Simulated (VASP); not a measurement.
# HgPt (P4/mmm) in VASP: notebook, part 2 of 2

VASP 6.6.1. Earlier steps stand in the parts before.

## 4. Relaxation of cell and atoms, PBEsol

This run uses another cell than the first one, of 17.16 Å³/atom.

The input, INCAR:

```
SYSTEM = HgPt
ALGO = Fast ; EDIFF = 1E-7
EDIFFG = -0.001 ; ENCUT = 600
GGA = PS ; IBRION = 2
ISIF = 3 ; ISMEAR = -1
LASPH = .True. ; LCHARG = .False.
LREAL = .False. ; LWAVE = .False.
NELM = 100 ; NSW = 80
PREC = Accurate ; SIGMA = 0.15
```

The input, KPOINTS:

```
k-points
0
Gamma
  14 14 12
  0 0 0
```

The input, POSCAR:

```
HgPt
1.0
    2.9771049632      0.0000000000      0.0000000000
    0.0000000000      2.9771049632      0.0000000000
    0.0000000000      0.0000000000      3.8718020528
Hg Pt
1 1
Direct
    0.0000000000      0.0000000000      0.0000000000
    0.5000000000      0.5000000000      0.5000000000
```

Potentials or basis: VASP PAW PBE potentials, release 64 (Hg, Pt).

Run with:

```sh
> cat potpaw_PBE.64/Hg/POTCAR potpaw_PBE.64/Pt/POTCAR > POTCAR
> mpirun -np 1 vasp_std > vasp.out
```

OUTCAR:

```text
SYSTEM = HgPt
   EDIFF = 1E-7
   EDIFFG = -0.001
   ENCUT = 600
   GGA = PS
   IBRION = 2
   ISIF = 3
   ISMEAR = -1
   LASPH = .True.
   LREAL = .False.
   NELM = 100
   NSW = 80
   PREC = Accurate

 ion  position               nearest neighbor table
   1  0.000  0.000  0.000-   2 2.86   2 2.86   2 2.86   2 2.86   2 2.86   2 2.86   2 2.86   2 2.86

   2  0.500  0.500  0.500-   1 2.86   1 2.86   1 2.86   1 2.86   1 2.86   1 2.86   1 2.86   1 2.86

  LATTYP: Found a simple tetragonal cell.
 ALAT       =     2.9771049632
 C/A-ratio  =     1.3005258802

  Lattice vectors:

 A1 = (   2.9771049632,   0.0000000000,   0.0000000000)
 A2 = (   0.0000000000,   2.9771049632,   0.0000000000)
 A3 = (   0.0000000000,   0.0000000000,   3.8718020528)

Analysis of symmetry for initial positions (statically):
=====================================================================
 Subroutine PRICEL returns:
 Original cell was already a primitive cell.

 Routine SETGRP: Setting up the symmetry group for a
 simple tetragonal supercell.

 Subroutine GETGRP returns: Found 16 space group operations
 (whereof 16 operations were pure point group operations)
 out of a pool of 16 trial point group operations.

The static configuration has the point symmetry D_4h.

Analysis of symmetry for dynamics (positions and initial velocities):
=====================================================================
[... 346 lines left out ...]
  ext. energy  EPLUGINS =         0.00000000
  ---------------------------------------------------
  free energy    TOTEN  =        -7.55644994 eV

  energy without entropy =       -7.51417968  energy(sigma->0) =       -7.53531481

 E-fermi :   6.9858     XC(G=0): -12.8112

 val. band max:        6.9770728382   @ k =   0.4286   0.0714   0.4167
 cond. band min:       7.0150165520   @ k =   0.3571   0.2143   0.5000
 fundamental gap:      0.0379437139
 Fermi energy:         6.9858151539

 k-point     1 :       0.0000    0.0000    0.0000
  band No.  band energies     occupation
      1      -3.4849      2.00000
      2      -1.6747      2.00000
      3      -1.4591      2.00000
      4       0.0348      2.00000
      5       0.0348      2.00000
      6       0.6676      2.00000
      7       3.0910      2.00000
      8       3.9641      2.00000
      9       5.8352      1.99907
     10       5.8352      1.99907
     11       6.1478      1.99253
     12       8.2731      0.00037
     13      13.1873      0.00000
     14      15.5403      0.00000
[... 401 lines left out ...]
      2      -0.7994      2.00000
      3      -0.6595      2.00000
      4      -0.3740      2.00000
      5      -0.3445      2.00000
      6       1.0745      2.00000
      7       4.0034      2.00000
      8       4.0729      2.00000
      9       4.3044      2.00000
     10       5.2263      1.99998
     11       5.4666      1.99992
     12       9.0968      0.00000
     13      13.2435      0.00000
     14      14.5425      0.00000
     15      16.7665      0.00000

 [... further k-points ...]

------------------------ aborting loop because EDIFF is reached ----------------------------------------

  FORCE on cell =-STRESS in cart. coord.  units (eV):
  Direction    XX          YY          ZZ          XY          YZ          ZX
  --------------------------------------------------------------------------------------
  -------------------------------------------------------------------------------------
  Total       -0.0003060     -0.0003060      0.0010459      0.0000000      0.0000000      0.0000000
  in kB       -0.0141790     -0.0141790      0.0484715      0.0000000      0.0000000      0.0000000
  external PRESSURE =       0.0067045 kB  Pullay stress =       0.0000000 kB
[... 17 lines left out ...]
  FREE ENERGIE OF THE ION-ELECTRON SYSTEM (eV)
  ---------------------------------------------------
  free  energy   TOTEN  =        -7.5564499380 eV

  energy  without entropy=       -7.5141796768  energy(sigma->0) =       -7.53531481

 reached required accuracy - stopping structural energy minimisation
```

OSZICAR:

```text
N       E                     dE             d eps       ncg     rms          rms(c)
DAV:   1     0.160145856283E+03    0.16015E+03   -0.13144E+04  7687   0.163E+03
DAV:   2    -0.466240825759E+01   -0.16481E+03   -0.15834E+03  8001   0.353E+02
DAV:   3    -0.793429465561E+01   -0.32719E+01   -0.32568E+01  9345   0.557E+01
DAV:   4    -0.794478825212E+01   -0.10494E-01   -0.10493E-01  8491   0.282E+00
[... 78 lines left out ...]
RMM:   6    -0.755644990253E+01    0.61123E-07   -0.22689E-08  3888   0.144E-03
   9 F= -.75564499E+01 E0= -.75353157E+01  d E =-.748384E-06
       N       E                     dE             d eps       ncg     rms          rms(c)
DAV:   1    -0.755645023407E+01   -0.27042E-06   -0.62846E-06  8232   0.303E-02    0.349E-03
RMM:   2    -0.755644997837E+01    0.25570E-06   -0.65715E-07  6944   0.838E-03    0.146E-03
RMM:   3    -0.755644993804E+01    0.40333E-07   -0.61534E-08  3808   0.194E-03
  10 F= -.75564499E+01 E0= -.75353148E+01  d E =-.783894E-06
```

Run time: 3.2 min. Hardware: 1 thread of Intel Xeon 6975P-C (Granite Rapids), shared host; peak memory 0.31 GiB.

What came out:

```yaml
Free_energy: -7.5564 eV
Relaxed_volume: 17.29 Å³/atom
Relaxed_cell: a = 2.973 Å, b = 2.973 Å, c = 3.912 Å, α = 90.00°, β = 90.00°, γ = 90.00°
Space_group_after_relaxing_to_0.1_Å: P4/mmm (No. 123)
Energy_gained_by_relaxing: 0.8 meV/atom
Ionic_steps: 10
Pressure_after_relaxing: 0.0 GPa
Band_gap_on_the_k_mesh: zero (bands 11 and 12 overlap by 3.82 eV)
```

Step by step:
```tsv
step	energy change (eV)	largest force (eV/Å)	pressure (GPa)	volume (Å³)
1	0.0000	0.0000	1.36	34.32
2	0.0021	0.0000	-2.31	35.05
3	-0.0012	0.0000	-0.04	34.59
4	-0.0012	0.0000	-0.09	34.59
5	-0.0014	0.0000	-0.08	34.59
6	-0.0016	0.0000	-0.02	34.58
7	-0.0016	0.0000	-0.03	34.58
8	-0.0016	0.0000	0.08	34.55
9	-0.0016	0.0000	0.01	34.57
10	-0.0016	0.0000	0.00	34.57
```

Final structure:
```xyz
2
Lattice="2.9729 0.0000 0.0000 0.0000 2.9729 0.0000 0.0000 0.0000 3.9117" Properties=species:S:1:pos:R:3 pbc="T T T"
Hg    0.0000    0.0000    0.0000
Pt    1.4864    1.4864    1.9558
```

Caveat: the PAW data sets were made with another functional, which shifts forces and pressure a little; spin-orbit coupling is left out, which moves the levels of the heavy elements. Zero-point motion and thermal expansion aren't in these numbers.

## 5. The runs side by side

| task | cell | cutoff (eV) | smearing | gap on the mesh (eV) | pressure (GPa) |
| --- | --- | --- | --- | --- | --- |
| single point | a = 2.971, b = 2.971, c = 3.825 Å, 2 atoms | 500 | gaussian 0.1 eV | none | 4.3 |
| single point | a = 2.970, b = 2.970, c = 3.891 Å, 2 atoms | 520 | fermi-dirac 0.15 eV | none | 1.2 |
| relaxation of cell and atoms | relaxed from a = 2.977, b = 2.977, c = 3.872 Å, 2 atoms | 600 | fermi-dirac 0.15 eV | none | 0.0 |

Alike in all rows: level PBEsol; potentials or basis VASP PAW PBE potentials, release 64 (Hg, Pt); no spin polarisation; k mesh 14 × 14 × 12.

Caveats: the PAW data sets were made with another functional, which shifts forces and pressure a little; spin-orbit coupling is left out, which moves the levels of the heavy elements; the cell stands under pressure (at least some runs).

Total energies depend on the potentials used, so only differences within one code and one set of settings carry meaning.

The gap in the log of VASP goes by the Fermi energy; the results here count the filled bands.